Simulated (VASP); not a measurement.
# BW2 (I4/mcm) in VASP: single point with r2SCAN

Aim: the single point of BW2 with r2SCAN.

Everything below comes from runs of VASP 6.6.1. Logs are shortened: lines on timing, memory, paths and dates and some standing lists are left out, and cuts for length are marked.

## Step 1: The cell of the first run

It takes space group I4/mcm (No. 140, tetragonal). Conventional cell: a = 5.558 Å, b = 5.558 Å, c = 4.762 Å, α = 90.00°, β = 90.00°, γ = 90.00°. B (site symmetry 422) has 2 B at 2.38 Å and 8 W at 2.38 Å within 3.1 Å. W (site symmetry m2m) has 4 B at 2.38 Å and 11 W at 2.67 to 3.04 Å within 3.1 Å.

## Step 2: Single point, r2SCAN

The input, POSCAR:

```
BW2
1.0
   -2.7791831165      2.7791831165      2.3811208461
    2.7791831165     -2.7791831165      2.3811208461
    2.7791831165      2.7791831165     -2.3811208461
B W
2 4
Direct
    0.2500000000      0.2500000000      0.0000000000
    0.7500000000      0.7500000000      0.0000000000
    0.6698852923      0.8301147077      0.5000000000
    0.8301147077      0.3301147077      0.1602294153
    0.3301147077      0.1698852923      0.5000000000
    0.1698852923      0.6698852923      0.8397705847
```

The input, INCAR.step1:

```
  ALGO = Normal
  EDIFF = 1E-4
  ENCUT = 520
  GGA = PE
  ISMEAR = 0
  LASPH = True
  LCHARG = False
  LREAL = False
  LWAVE = True
  NBANDS = 40
  NELM = 100
  PREC = Accurate
  SIGMA = 0.1
```

The input, INCAR.step2:

```
  ALGO = Normal
  EDIFF = 1E-7
  ENCUT = 520
  ISIF = 2
  ISMEAR = 0
  ISTART = 1
  LASPH = True
  LCHARG = True
  LELF = True
  LMIXTAU = True
  LREAL = False
  LVHAR = True
  LWAVE = False
  METAGGA = R2SCAN
  NBANDS = 40
  NELM = 100
  PREC = Accurate
  SIGMA = 0.1
```

The input, KPOINTS:

```
k-points
0
Gamma
  10 10 10
```

Potentials or basis: VASP PAW PBE potentials, release 64 (B, W_sv).

The run is started by

```sh
$ cat potpaw_PBE.64/B/POTCAR potpaw_PBE.64/W_sv/POTCAR > POTCAR
$ cp INCAR.step1 INCAR
$ mpirun -np 1 vasp_std > vasp.out
$ cp INCAR.step2 INCAR
$ mpirun -np 1 vasp_std > vasp.out
```

OUTCAR:

```text
EDIFF = 1E-7
   ENCUT = 520
   ISIF = 2
   ISMEAR = 0
   ISTART = 1
   LASPH = True
   LREAL = False
   METAGGA = R2SCAN
   NELM = 100
   PREC = Accurate

 ion  position               nearest neighbor table
   1  0.250  0.250  0.000-   4 2.38   6 2.38   5 2.38   3 2.38   5 2.38   3 2.38   6 2.38   4 2.38

   2  0.750  0.750  0.000-   4 2.38   6 2.38   5 2.38   3 2.38   3 2.38   5 2.38   4 2.38   6 2.38

   3  0.670  0.830  0.500-   1 2.38   2 2.38   2 2.38   1 2.38   5 2.67   5 2.69   5 2.69   4 2.92
                             6 2.92   4 2.92   6 2.92   6 3.04   4 3.04   4 3.04   6 3.04
   4  0.830  0.330  0.160-   1 2.38   2 2.38   2 2.38   1 2.38   6 2.67   6 2.69   6 2.69   5 2.92
                             3 2.92   3 2.92   5 2.92   5 3.04   3 3.04   3 3.04   5 3.04
   5  0.330  0.170  0.500-   2 2.38   1 2.38   1 2.38   2 2.38   3 2.67   3 2.69   3 2.69   4 2.92
                             6 2.92   4 2.92   6 2.92   6 3.04   4 3.04   6 3.04   4 3.04
   6  0.170  0.670  0.840-   1 2.38   2 2.38   2 2.38   1 2.38   4 2.67   4 2.69   4 2.69   3 2.92
                             5 2.92   5 2.92   3 2.92   3 3.04   5 3.04   5 3.04   3 3.04

  LATTYP: Found a body centered tetragonal cell.
 ALAT       =     5.5583662330
 C/A-ratio  =     0.8567700458

  Lattice vectors:

 A1 = (  -2.7791831165,   2.7791831165,   2.3811208461)
 A2 = (   2.7791831165,  -2.7791831165,   2.3811208461)
 A3 = (   2.7791831165,   2.7791831165,  -2.3811208461)

Analysis of symmetry for initial positions (statically):
=====================================================================
 Subroutine PRICEL returns:
 Original cell was already a primitive cell.

 Routine SETGRP: Setting up the symmetry group for a
 body centered tetragonal supercell.

 Subroutine GETGRP returns: Found 16 space group operations
 (whereof  8 operations were pure point group operations)
 out of a pool of 16 trial point group operations.

The static configuration has the point symmetry C_4h.
 The point group associated with its full space group is D_4h.

Analysis of symmetry for dynamics (positions and initial velocities):
=====================================================================
 Subroutine PRICEL returns:
 Original cell was already a primitive cell.

 Routine SETGRP: Setting up the symmetry group for a
 body centered tetragonal supercell.

 Subroutine GETGRP returns: Found 16 space group operations
 (whereof  8 operations were pure point group operations)
 out of a pool of 16 trial point group operations.

The dynamic configuration has the point symmetry C_4h.
 The point group associated with its full space group is D_4h.

 Subroutine INISYM returns: Found 16 space group operations
 (whereof  8 operations are pure point group operations),
 and found     1 'primitive' translations

----------------------------------------------------------------------------------------

                                     Primitive cell

  volume of cell :      73.5658

  direct lattice vectors                    reciprocal lattice vectors
    -2.779183117  2.779183117  2.381120846     0.000000000  0.179908980  0.209985142
     2.779183117 -2.779183117  2.381120846     0.179908980  0.000000000  0.209985142
     2.779183117  2.779183117 -2.381120846     0.179908980  0.179908980  0.000000000

  length of vectors
     4.595373116  4.595373116  4.595373116     0.276515824  0.276515824  0.254429720

  position of ions in fractional coordinates (direct lattice)
     0.250000000  0.250000000  0.000000000
     0.750000000  0.750000000  0.000000000
     0.669885292  0.830114708  0.500000000
     0.830114708  0.330114708  0.160229415
     0.330114708  0.169885292  0.500000000
     0.169885292  0.669885292  0.839770585

  ion indices of the primitive-cell ions
   primitive index   ion index
                 1           1
                 2           2
                 3           3
                 4           4
                 5           5
                 6           6

----------------------------------------------------------------------------------------

 KPOINTS: k-points

Automatic generation of k-mesh.
 Grid dimensions read from file:
 generate k-points for:   10   10   10

 Generating k-lattice:

  Cartesian coordinates                     Fractional coordinates (reciprocal lattice)
     0.000000000  0.017990898  0.020998514     0.100000000  0.000000000  0.000000000
     0.017990898  0.000000000  0.020998514     0.000000000  0.100000000  0.000000000
     0.017990898  0.017990898  0.000000000     0.000000000  0.000000000  0.100000000

  Length of vectors
     0.027651582  0.027651582  0.025442972

  Shift w.r.t. Gamma in fractional coordinates (k-lattice)
     0.000000000  0.000000000  0.000000000

 Subroutine IBZKPT returns following result:
 ===========================================

 Found    102 irreducible k-points:

 Following reciprocal coordinates:
            Coordinates               Weight
  0.000000  0.000000  0.000000      1.000000
  0.100000 -0.000000  0.000000      8.000000
  0.200000 -0.000000  0.000000      8.000000
  0.300000 -0.000000  0.000000      8.000000
  0.400000 -0.000000  0.000000      8.000000
  0.500000 -0.000000  0.000000      4.000000
[... 16 lines left out ...]
  0.300000  0.300000  0.000000      8.000000
  0.400000  0.300000  0.000000     16.000000
 [... further k-points ...]
   k-points           NKPTS =    102   k-points in BZ     NKDIM =    102   number of bands    NBANDS=     40
   number of dos      NEDOS =    301   number of ions     NIONS =      6
   total plane-waves  NPLWV =  46656
   dimension x,y,z NGX =    36 NGY =   36 NGZ =   36
   dimension x,y,z NGXF=    72 NGYF=   72 NGZF=   72
   ions per type =               2   4
   NGX,Y,Z   is equivalent  to a cutoff of  13.02, 13.02, 13.02 a.u.
   NGXF,Y,Z  is equivalent  to a cutoff of  26.05, 26.05, 26.05 a.u.
 SYSTEM =  unknown system
   PREC   = accura    normal or accurate (medium, high low for compatibility)
   ISTART =      1    job   : 0-new  1-cont  2-samecut
   ICHARG =      0    charge: 1-file 2-atom 10-const
   ISPIN  =      1    spin polarized calculation?
   LNONCOLLINEAR =      F non collinear calculations
   LSORBIT =      F    spin-orbit coupling
   LASPH  =      T    aspherical Exc in radial PAW
   ENCUT  =  520.0 eV  38.22 Ry    6.18 a.u.   8.54  8.54  8.54*2*pi/ulx,y,z
   NELM   =    100;   NELMIN=  2; NELMDL=  0     # of ELM steps
   EDIFF  = 0.1E-06   stopping-criterion for ELM
   LREAL  =      F    real-space projection
   EDIFFG = 0.1E-05   stopping-criterion for IOM
   NSW    =      0    number of steps for IOM
   IBRION =     -1    ionic relax: 0-MD 1-quasi-New 2-CG
   NFREE  =      0    steps in history (QN), initial steepest desc. (CG)
   ISIF   =      2    stress and relaxation
   ISYM   =      2    0-nonsym 1-usesym 2-fastsym
   POTIM  = 0.5000    time-step for ionic-motion
   TEBEG  =    0.0;   TEEND  =   0.0 temperature during run
   PSTRESS=    0.0 pullay stress
   NELECT =      62.0000    total number of electrons
   NUPDOWN=      -1.0000    fix difference up-down
   EMIN   =  10.00;   EMAX   =-10.00  energy-range for DOS
   EFERMI =   0.00;   METHOD = LEGACY
   ISMEAR =     0;   SIGMA  =   0.10  broadening in eV -4-tet -1-fermi 0-gaus
   EFERMI_NEDOS =   21; number of points for ismear=-14 and -15
   IALGO  =     38    algorithm
   IMIX   =      4    mixing-type and parameters
     AMIX     =   0.40;   BMIX     =  1.00
     AMIX_MAG =   1.60;   BMIX_MAG =  1.00
  volume/ion in A,a.u.               =      12.26        82.74
  Fermi-wavevector in a.u.,A,eV,Ry     =   1.546370  2.922216 32.535079  2.391261
  Thomas-Fermi vector in A             =   2.651616
   LORBIT       =      0    0 simple, 1 ext, 2 COOP (PROOUT), +10 PAW based schemes
   METAGGA = R2SCAN    functional components
   LHFCALC =     F    Hartree Fock is set to
   AEXX    =    0.0000 exact exchange contribution
   IVDW    =     0    specifies the selected vdW correction
   LEPSILON=     F    determine dielectric tensor
   LRPA    =     F    only Hartree local field effects (RPA)
 non-spin polarized calculation
 Gauss-broadening in eV      SIGMA  =   0.10
  energy-cutoff  :      520.00
  volume of cell :       73.57
 maximum number of plane-waves:      2005
 NGX is ok and might be reduce to    36
   NGX = 17   NGY = 17   NGZ = 17

 number of electron      62.0000001 magnetization

 Free energy of the ion-electron system (eV)
  ---------------------------------------------------
  ext. energy  EPLUGINS =         0.00000000
  ---------------------------------------------------
  free energy    TOTEN  =      -221.64346265 eV

  energy without entropy =     -221.62664768  energy(sigma->0) =     -221.63505516

 E-fermi :  11.4270     XC(G=0): -14.9619

 val. band max:       11.4232102574   @ k =  -0.4000   0.4000   0.0000
 cond. band min:      11.4295079060   @ k =  -0.3000   0.3000   0.3000
 fundamental gap:      0.0062976487
 Fermi energy:        11.4270193008

 k-point     1 :       0.0000    0.0000    0.0000
  band No.  band energies     occupation
      1     -64.7361      2.00000
      2     -64.6395      2.00000
      3     -64.5601      2.00000
      4     -64.5601      2.00000
      5     -28.6745      2.00000
      6     -28.6382      2.00000
[... 32 lines left out ...]
     39      17.3805      0.00000
     40      17.6055      0.00000

 k-point     2 :       0.1000   -0.0000    0.0000
  band No.  band energies     occupation
      1     -64.7315      2.00000
      2     -64.6387      2.00000
      3     -64.5633      2.00000
      4     -64.5624      2.00000
      5     -28.6984      2.00000
      6     -28.6628      2.00000
[... 935 lines left out ...]
     39      15.5907      0.00000
     40      15.9980      0.00000

 k-point    24 :       0.4000    0.3000    0.0000
  band No.  band energies     occupation
      1     -64.6680      2.00000
      2     -64.6306      2.00000
      3     -64.6186      2.00000
      4     -64.5796      2.00000
      5     -28.7975      2.00000
      6     -28.6702      2.00000
[... 32 lines left out ...]
     39      15.4863      0.00000
     40      16.0235      0.00000

 [... further k-points ...]

------------------------ aborting loop because EDIFF is reached ----------------------------------------

  FORCE on cell =-STRESS in cart. coord.  units (eV):
  Direction    XX          YY          ZZ          XY          YZ          ZX
  --------------------------------------------------------------------------------------
  -------------------------------------------------------------------------------------
  Total        0.5257872      0.5257872      0.4756586      0.0000000      0.0000000      0.0000000
  in kB       11.4510372     11.4510372     10.3592940      0.0000000      0.0000000      0.0000000
  external PRESSURE =      11.0871228 kB  Pullay stress =       0.0000000 kB

 VOLUME and BASIS-vectors are now :
 -----------------------------------------------------------------------------
  energy-cutoff  :      520.00
  volume of cell :       73.57
      direct lattice vectors                 reciprocal lattice vectors
    -2.779183117  2.779183117  2.381120846     0.000000000  0.179908980  0.209985142
     2.779183117 -2.779183117  2.381120846     0.179908980  0.000000000  0.209985142
     2.779183117  2.779183117 -2.381120846     0.179908980  0.179908980  0.000000000

 POSITION                                       TOTAL-FORCE (eV/Angst)
 -----------------------------------------------------------------------------------
      0.00000      0.00000      1.19056        -0.000000     -0.000000      0.000000
      0.00000      0.00000      3.57168        -0.000000     -0.000000      0.000000
      1.83490      0.94428      2.38112        -0.010806      0.010806      0.000000
     -0.94428      1.83490      2.38112        -0.010806     -0.010806      0.000000
      0.94428      1.83490      0.00000         0.010806     -0.010806      0.000000
      3.72347      0.94428     -0.00000         0.010806      0.010806     -0.000000
 -----------------------------------------------------------------------------------
    total drift:                                0.000000      0.000000     -0.000000

  FREE ENERGIE OF THE ION-ELECTRON SYSTEM (eV)
  ---------------------------------------------------
  free  energy   TOTEN  =      -221.6434626473 eV

  energy  without entropy=     -221.6266476784  energy(sigma->0) =     -221.63505516
```

It took 12 min on 1 thread of Intel Xeon Platinum 8259CL at 2.50GHz (Skylake/Cascade Lake), shared host; peak memory 0.37 GiB.

Results:

| Quantity | Value |
| --- | --- |
| Free energy | -221.6435 eV |
| Pressure | 1.1 GPa |
| Largest force | 0.015 eV/Å |
| Band gap on the k mesh | zero (bands 31 and 32 overlap by 0.95 eV) |

Forces on the atoms (eV/Å):
```
B    0.000  0.000  0.000
B    0.000  0.000  0.000
W   -0.011  0.011  0.000
W   -0.011 -0.011  0.000
W    0.011 -0.011  0.000
W    0.011  0.011  0.000
```

Levels at points of the mesh, in eV from the Fermi level:
| k point | band 28 | band 29 | band 30 | band 31 | band 32 | band 33 | band 34 | band 35 |
| --- | --- | --- | --- | --- | --- | --- | --- | --- |
| (0.00, 0.00, 0.00) | -2.99 | -1.67 | -1.15 | -0.03 | 0.92 | 0.92 | 1.54 | 2.50 |
| (0.50, 0.00, 0.00) | -3.07 | -1.94 | -1.94 | 0.32 | 0.32 | 2.07 | 2.07 | 2.67 |
| (0.50, 0.50, 0.00) | -2.44 | -1.26 | -0.61 | -0.52 | 0.34 | 0.38 | 0.69 | 3.01 |
| (0.50, 0.50, 0.50) | -2.03 | -2.03 | -2.01 | -1.10 | 0.04 | 0.04 | 0.36 | 1.55 |

Caveat: the PAW data sets were made with another functional, which shifts forces and pressure a little; spin-orbit coupling is left out, which moves the levels of the heavy elements.
